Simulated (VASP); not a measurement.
# P3N5 (Cc) in VASP: electric field gradients with r2SCAN

Aim: the electric field gradients of P3N5 with r2SCAN.

Program: VASP 6.6.1. These are calculated values, not measurements. Logs are shortened: lines on timing, memory, paths and dates and some standing lists are left out, and cuts for length are marked.

### 1 The cell of the first run

The structure is monoclinic, space group Cc (No. 9). Conventional cell: a = 8.121 Å, b = 5.834 Å, c = 9.160 Å, α = 90.00°, β = 115.81°, γ = 90.00°. Within 2.1 Å of P (site symmetry 1) lie 4 N at 1.57 to 1.67 Å. P (site symmetry 1) has 4 N at 1.55 to 1.71 Å within 2.1 Å. Within 2.1 Å of P (site symmetry 1) lie 4 N at 1.55 to 1.71 Å. N (site symmetry 1) has 2 P at 1.55 Å within 2.1 Å. N (site symmetry 1) has 2 P at 1.58 Å within 2.1 Å. Within 2.1 Å of N (site symmetry 1) lie 2 P at 1.56 to 1.57 Å. Within 2.2 Å of N (site symmetry 1) lie 3 P at 1.67 to 1.71 Å. N (site symmetry 1) has 3 P at 1.67 to 1.71 Å within 2.2 Å.

### 2 Electric field gradients, r2SCAN

POSCAR

```
P3N5
1.0
    4.0603800000     -2.9171600000      0.0000000000
    4.0603800000      2.9171600000      0.0000000000
   -3.9880300000      0.0000000000      8.2463400000
P N
6 10
Direct
    0.4748092700      0.5190793284     -0.0026300878
    0.5190793284      0.4748092700      0.4973699122
    0.6627419612      0.0661105802      0.6884957028
    0.0661105802      0.6627419612      0.1884957028
    0.3395225342      0.9332310637      0.8028974281
    0.9332310637      0.3395225342      0.3028974281
    1.0010916829      1.0110922967      0.7332882111
    1.0110922967      1.0010916829      0.2332882111
    0.4871324703      0.2183045996      0.5475501918
    0.2183045996      0.4871324703      0.0475501918
    0.4769418307      0.7837338028      0.9445485681
    0.7837338028      0.4769418307      0.4445485681
    0.5093937697      0.2097132902      0.8480992404
    0.2097132902      0.5093937697      0.3480992404
    0.5155316520      0.7775698673      0.6527507455
    0.7775698673      0.5155316520      0.1527507455
```

INCAR.step1

```
SYSTEM = P3N5
PREC = Accurate
ENCUT = 520
ISMEAR = -1
SIGMA = 0.02
LREAL = Auto
LASPH = .TRUE.
NELM = 100
NBANDS = 54
GGA = PE
ALGO = Normal
EDIFF = 1E-4
LWAVE = .TRUE.
LCHARG = .FALSE.
```

INCAR.step2

```
SYSTEM = P3N5
PREC = Accurate
ENCUT = 520
EDIFF = 1E-8
ISMEAR = -1
SIGMA = 0.02
LREAL = Auto
LASPH = .TRUE.
NELM = 100
ALGO = Normal
ISIF = 2
LWAVE = .FALSE.
LCHARG = .FALSE.
METAGGA = R2SCAN
LMIXTAU = .TRUE.
LEFG = .TRUE.
NBANDS = 54
ISTART = 1
```

KPOINTS

```
Automatic mesh
0
G
  6 6 4
  0 0 0
```

Potentials or basis: VASP PAW PBE potentials, release 64 (P, N).

Launch:

```console
$ cat potpaw_PBE.64/P/POTCAR potpaw_PBE.64/N/POTCAR > POTCAR
$ cp INCAR.step1 INCAR
$ mpirun -np 1 vasp_std > vasp.out
$ cp INCAR.step2 INCAR
$ mpirun -np 1 vasp_std > vasp.out
```

OUTCAR:

```text
SYSTEM = P3N5
   PREC = Accurate
   ENCUT = 520
   EDIFF = 1E-8
   ISMEAR = -1
   LREAL = Auto
   LASPH = .TRUE.
   NELM = 100
   ISIF = 2
   METAGGA = R2SCAN
   ISTART = 1

 ion  position               nearest neighbor table
   1  0.475  0.519  0.997-  11 1.57  10 1.58  13 1.67  16 1.67   4 2.91
   2  0.519  0.475  0.497-  12 1.57   9 1.58  14 1.67  15 1.67   3 2.91
   3  0.663  0.066  0.688-   7 1.55   9 1.58  15 1.70  13 1.71   5 2.55   2 2.91
   4  0.066  0.663  0.188-   8 1.55  10 1.58  16 1.70  14 1.71   6 2.55   1 2.91
   5  0.340  0.933  0.803-   7 1.55  11 1.56  13 1.70  15 1.71   3 2.55
   6  0.933  0.340  0.303-   8 1.55  12 1.56  14 1.70  16 1.71   4 2.55
   7  0.001  0.011  0.733-   3 1.55   5 1.55
   8  0.011  0.001  0.233-   4 1.55   6 1.55
   9  0.487  0.218  0.548-   2 1.58   3 1.58
  10  0.218  0.487  0.048-   1 1.58   4 1.58
  11  0.477  0.784  0.945-   5 1.56   1 1.57
  12  0.784  0.477  0.445-   6 1.56   2 1.57
  13  0.509  0.210  0.848-   1 1.67   5 1.70   3 1.71
  14  0.210  0.509  0.348-   2 1.67   6 1.70   4 1.71
  15  0.516  0.778  0.653-   2 1.67   3 1.70   5 1.71
  16  0.778  0.516  0.153-   1 1.67   4 1.70   6 1.71

  LATTYP: Found a base centered monoclinic cell.
 ALAT       =     8.1207600000
 B/A-ratio  =     0.7184450716
 C/A-ratio  =     1.1279793383
 COS(beta)  =    -0.4353721019

  Lattice vectors:

 A1 = (   4.0603800000,  -2.9171600000,   0.0000000000)
 A2 = (   4.0603800000,   2.9171600000,   0.0000000000)
 A3 = (  -3.9880300000,   0.0000000000,   8.2463400000)

Analysis of symmetry for initial positions (statically):
=====================================================================
 Subroutine PRICEL returns:
 Original cell was already a primitive cell.

 Routine SETGRP: Setting up the symmetry group for a
 base centered monoclinic supercell.

 Subroutine GETGRP returns: Found  2 space group operations
 (whereof  1 operations were pure point group operations)
 out of a pool of  4 trial point group operations.

The static configuration has the point symmetry C_1 .
 The point group associated with its full space group is C_1h.

Analysis of symmetry for dynamics (positions and initial velocities):
=====================================================================
 Subroutine PRICEL returns:
 Original cell was already a primitive cell.

 Routine SETGRP: Setting up the symmetry group for a
 base centered monoclinic supercell.

 Subroutine GETGRP returns: Found  2 space group operations
 (whereof  1 operations were pure point group operations)
 out of a pool of  4 trial point group operations.

The dynamic configuration has the point symmetry C_1 .
 The point group associated with its full space group is C_1h.

 Subroutine INISYM returns: Found  2 space group operations
 (whereof  1 operations are pure point group operations),
 and found     1 'primitive' translations

----------------------------------------------------------------------------------------

                                     Primitive cell

  volume of cell :     195.3521

  direct lattice vectors                    reciprocal lattice vectors
     4.060380000 -2.917160000  0.000000000     0.123141184 -0.171399580  0.059552569
     4.060380000  2.917160000  0.000000000     0.123141184  0.171399580  0.059552569
    -3.988030000  0.000000000  8.246340000     0.000000000  0.000000000  0.121265919

  length of vectors
     4.999650809  4.999650809  9.160049491     0.219289936  0.219289936  0.121265919

  position of ions in fractional coordinates (direct lattice)
     0.474809270  0.519079328  0.997369912
     0.519079328  0.474809270  0.497369912
     0.662741961  0.066110580  0.688495703
     0.066110580  0.662741961  0.188495703
     0.339522534  0.933231064  0.802897428
     0.933231064  0.339522534  0.302897428
[... 8 lines left out ...]
     0.515531652  0.777569867  0.652750746
     0.777569867  0.515531652  0.152750746

  ion indices of the primitive-cell ions
   primitive index   ion index
                 1           1
                 2           2
                 3           3
                 4           4
                 5           5
                 6           6
[... 8 lines left out ...]
                15          15
                16          16

----------------------------------------------------------------------------------------

 KPOINTS: Automatic mesh

[... 51 lines left out ...]
   total plane-waves  NPLWV = 112000
   dimension x,y,z NGX =    40 NGY =   40 NGZ =   70
   dimension x,y,z NGXF=    80 NGYF=   80 NGZF=  140
   ions per type =               6  10
   NGX,Y,Z   is equivalent  to a cutoff of  13.30, 13.30, 12.70 a.u.
   NGXF,Y,Z  is equivalent  to a cutoff of  26.60, 26.60, 25.41 a.u.
 SYSTEM =  P3N5
   PREC   = accura    normal or accurate (medium, high low for compatibility)
   ISTART =      1    job   : 0-new  1-cont  2-samecut
   ICHARG =      0    charge: 1-file 2-atom 10-const
   ISPIN  =      1    spin polarized calculation?
   LNONCOLLINEAR =      F non collinear calculations
   LSORBIT =      F    spin-orbit coupling
   LASPH  =      T    aspherical Exc in radial PAW
   ENCUT  =  520.0 eV  38.22 Ry    6.18 a.u.   9.30  9.30 17.03*2*pi/ulx,y,z
   NELM   =    100;   NELMIN=  2; NELMDL=  0     # of ELM steps
   EDIFF  = 0.1E-07   stopping-criterion for ELM
   LREAL  =      T    real-space projection
   EDIFFG = 0.1E-06   stopping-criterion for IOM
   NSW    =      0    number of steps for IOM
   IBRION =     -1    ionic relax: 0-MD 1-quasi-New 2-CG
   NFREE  =      0    steps in history (QN), initial steepest desc. (CG)
   ISIF   =      2    stress and relaxation
   ISYM   =      2    0-nonsym 1-usesym 2-fastsym
   POTIM  = 0.5000    time-step for ionic-motion
   TEBEG  =    0.0;   TEEND  =   0.0 temperature during run
   PSTRESS=    0.0 pullay stress
   NELECT =      80.0000    total number of electrons
   NUPDOWN=      -1.0000    fix difference up-down
   EMIN   =  10.00;   EMAX   =-10.00  energy-range for DOS
   EFERMI =   0.00;   METHOD = LEGACY
   ISMEAR =    -1;   SIGMA  =   0.02  broadening in eV -4-tet -1-fermi 0-gaus
   EFERMI_NEDOS =   21; number of points for ismear=-14 and -15
   IALGO  =     38    algorithm
   IMIX   =      4    mixing-type and parameters
     AMIX     =   0.40;   BMIX     =  1.00
     AMIX_MAG =   1.60;   BMIX_MAG =  1.00
  volume/ion in A,a.u.               =      12.21        82.39
  Fermi-wavevector in a.u.,A,eV,Ry     =   1.215716  2.297370 20.108937  1.477965
  Thomas-Fermi vector in A             =   2.351094
   LORBIT       =      0    0 simple, 1 ext, 2 COOP (PROOUT), +10 PAW based schemes
   METAGGA = R2SCAN    functional components
   LHFCALC =     F    Hartree Fock is set to
   AEXX    =    0.0000 exact exchange contribution
   IVDW    =     0    specifies the selected vdW correction
   LEPSILON=     F    determine dielectric tensor
   LRPA    =     F    only Hartree local field effects (RPA)
 non-spin polarized calculation
  energy-cutoff  :      520.00
  volume of cell :      195.35
 maximum number of plane-waves:      5284
 NGX is ok and might be reduce to    40
   NGX = 19   NGY = 19   NGZ = 35

 number of electron      80.0000001 magnetization

 Free energy of the ion-electron system (eV)
  ---------------------------------------------------
  ext. energy  EPLUGINS =         0.00000000
  ---------------------------------------------------
  free energy    TOTEN  =      -153.04406259 eV

  energy without entropy =     -153.04406259  energy(sigma->0) =     -153.04406259

 E-fermi :   4.3659     XC(G=0): -10.2793

 val. band max:        3.9185336102   @ k =   0.0000   0.0000   0.0000
 cond. band min:       8.1069654080   @ k =   0.5000  -0.0000   0.0000
 fundamental gap:      4.1884317978
 Fermi energy:         4.3659498467

 k-point     1 :       0.0000    0.0000    0.0000
  band No.  band energies     occupation
      1     -17.5974      2.00000
      2     -16.8329      2.00000
      3     -15.6631      2.00000
      4     -13.3909      2.00000
      5     -13.2519      2.00000
      6     -13.1064      2.00000
[... 1309 lines left out ...]
     51      11.7850      0.00000
     52      12.1029      0.00000

 [... further k-points ...]

 [bands above 52 left out]

------------------------ aborting loop because EDIFF is reached ----------------------------------------

  FORCE on cell =-STRESS in cart. coord.  units (eV):
  Direction    XX          YY          ZZ          XY          YZ          ZX
  --------------------------------------------------------------------------------------
  -------------------------------------------------------------------------------------
  Total       -4.7457268     -3.4314206     -2.9895269      0.0000000      0.0000000      0.0538405
  in kB      -38.9220006    -28.1427401    -24.5185554      0.0000000      0.0000000      0.4415722
  external PRESSURE =     -30.5277654 kB  Pullay stress =       0.0000000 kB

 VOLUME and BASIS-vectors are now :
 -----------------------------------------------------------------------------
  energy-cutoff  :      520.00
  volume of cell :      195.35
      direct lattice vectors                 reciprocal lattice vectors
     4.060380000 -2.917160000  0.000000000     0.123141184 -0.171399580  0.059552569
     4.060380000  2.917160000  0.000000000     0.123141184  0.171399580  0.059552569
    -3.988030000  0.000000000  8.246340000     0.000000000  0.000000000  0.121265919

 POSITION                                       TOTAL-FORCE (eV/Angst)
 -----------------------------------------------------------------------------------
      0.05802      0.12914      8.22465         0.031383      0.046293     -0.013858
      2.05204     -0.12914      4.10148         0.031383     -0.046293     -0.013858
      0.21368     -1.74047      5.67757         0.142073     -0.073235     -0.053615
      2.20769      1.74047      1.55440         0.142073      0.073235     -0.053615
      1.96588      1.73194      6.62097        -0.129633      0.056019      0.028762
      3.95990     -1.73194      2.49780        -0.129633     -0.056019      0.028762
[... 8 lines left out ...]
      2.64729      0.76441      5.38280         0.087255      0.086095      0.024917
      4.64131     -0.76441      1.25963         0.087255     -0.086095      0.024917
 -----------------------------------------------------------------------------------
    total drift:                               -0.000114     -0.000000     -0.002735

  FREE ENERGIE OF THE ION-ELECTRON SYSTEM (eV)
  ---------------------------------------------------
  free  energy   TOTEN  =      -153.0440625932 eV

  energy  without entropy=     -153.0440625932  energy(sigma->0) =     -153.04406259

 Electric field gradients (V/A^2)
---------------------------------------------------------------------
 ion       V_xx      V_yy      V_zz      V_xy      V_xz      V_yz
---------------------------------------------------------------------
   1     -40.185    14.114    26.071     0.383    37.415     2.230
   2     -40.185    14.114    26.071    -0.383    37.415    -2.230
   3       1.472   -14.636    13.163    11.778    11.960    45.161
   4       1.472   -14.636    13.163   -11.778    11.960   -45.161
   5      -0.412    -9.805    10.217     7.769    15.762    46.034
   6      -0.412    -9.805    10.217    -7.769    15.762   -46.034
[... 8 lines left out ...]
  15      42.816   -40.899    -1.918     0.644    -1.975    54.269
  16      42.816   -40.899    -1.918    -0.644    -1.975   -54.269
---------------------------------------------------------------------

 Electric field gradients after diagonalization (V/A^2)
 (convention: |V_zz| > |V_xx| > |V_yy|)
----------------------------------------------------------------------
 ion       V_xx      V_yy      V_zz     asymmetry (V_yy - V_xx)/ V_zz
----------------------------------------------------------------------
   1      43.082    13.953   -57.035       0.511
   2      43.082    13.953   -57.035       0.511
   3     -48.108    -3.880    51.988       0.851
   4     -48.108    -3.880    51.988       0.851
   5     -47.242    -5.610    52.852       0.788
   6     -47.242    -5.610    52.852       0.788
[... 8 lines left out ...]
  15      43.066    36.028   -79.094       0.089
  16      43.066    36.028   -79.094       0.089
----------------------------------------------------------------------

           NMR quadrupolar parameters

 Cq : quadrupolar parameter    Cq=e*Q*V_zz/h
 eta: asymmetry parameters     (V_yy - V_xx)/ V_zz
 Q  : nuclear electric quadrupole moment in mb (millibarn)
----------------------------------------------------------------------
 ion       Cq(MHz)       eta       Q (mb)
----------------------------------------------------------------------
   1      -0.138       0.511       1.000
   2      -0.138       0.511       1.000
   3       0.126       0.851       1.000
   4       0.126       0.851       1.000
   5       0.128       0.788       1.000
   6       0.128       0.788       1.000
[... 8 lines left out ...]
  15      -0.191       0.089       1.000
  16      -0.191       0.089       1.000
----------------------------------------------------------------------
```

It took 48 min on 1 thread of Intel Xeon Platinum 8259CL at 2.50GHz (Skylake/Cascade Lake), shared host; peak memory 0.53 GiB.

Results:

| Property | Result |
| --- | --- |
| Free energy | -153.0441 eV |
| Pressure | -3.1 GPa |
| Largest force | 0.480 eV/Å |
| Band gap on the k mesh | 4.19 eV, indirect (least direct gap 4.47 eV) |

Forces in eV/Å, atoms in the order of the input:
```
P    0.031  0.046 -0.014
P    0.031 -0.046 -0.014
P    0.142 -0.073 -0.054
P    0.142  0.073 -0.054
P   -0.130  0.056  0.029
P   -0.130 -0.056  0.029
N   -0.086 -0.019  0.083
N   -0.086  0.019  0.083
N    0.345 -0.115  0.313
N    0.345  0.115  0.313
N   -0.282  0.026 -0.319
N   -0.282 -0.026 -0.319
N   -0.109 -0.013 -0.063
N   -0.109  0.013 -0.063
N    0.087  0.086  0.025
N    0.087 -0.086  0.025
```

Electric field gradients, principal values (V/Å²):
| atom | least | middle | greatest (by size) |
| --- | --- | --- | --- |
| 1 P | 13.953 | 43.082 | -57.035 |
| 2 P | 13.953 | 43.082 | -57.035 |
| 3 P | -3.880 | -48.108 | 51.988 |
| 4 P | -3.880 | -48.108 | 51.988 |
| 5 P | -5.610 | -47.242 | 52.852 |
| 6 P | -5.610 | -47.242 | 52.852 |
| 7 N | -18.036 | -46.744 | 64.779 |
| 8 N | -18.036 | -46.744 | 64.779 |
| 9 N | -17.776 | -37.024 | 54.800 |
| 10 N | -17.776 | -37.024 | 54.800 |
| 11 N | -20.233 | -35.813 | 56.046 |
| 12 N | -20.233 | -35.813 | 56.046 |
| 13 N | 37.347 | 42.684 | -80.031 |
| 14 N | 37.347 | 42.684 | -80.031 |
| 15 N | 36.028 | 43.066 | -79.094 |
| 16 N | 36.028 | 43.066 | -79.094 |

Caveat: without QUAD_EFG the Cq values of the log hold for a quadrupole moment of 1 mb, not for the nuclei; the PAW data sets were made with another functional, which shifts forces and pressure a little. r2SCAN opens gaps a little over a GGA but as a rule still falls short of measured ones.
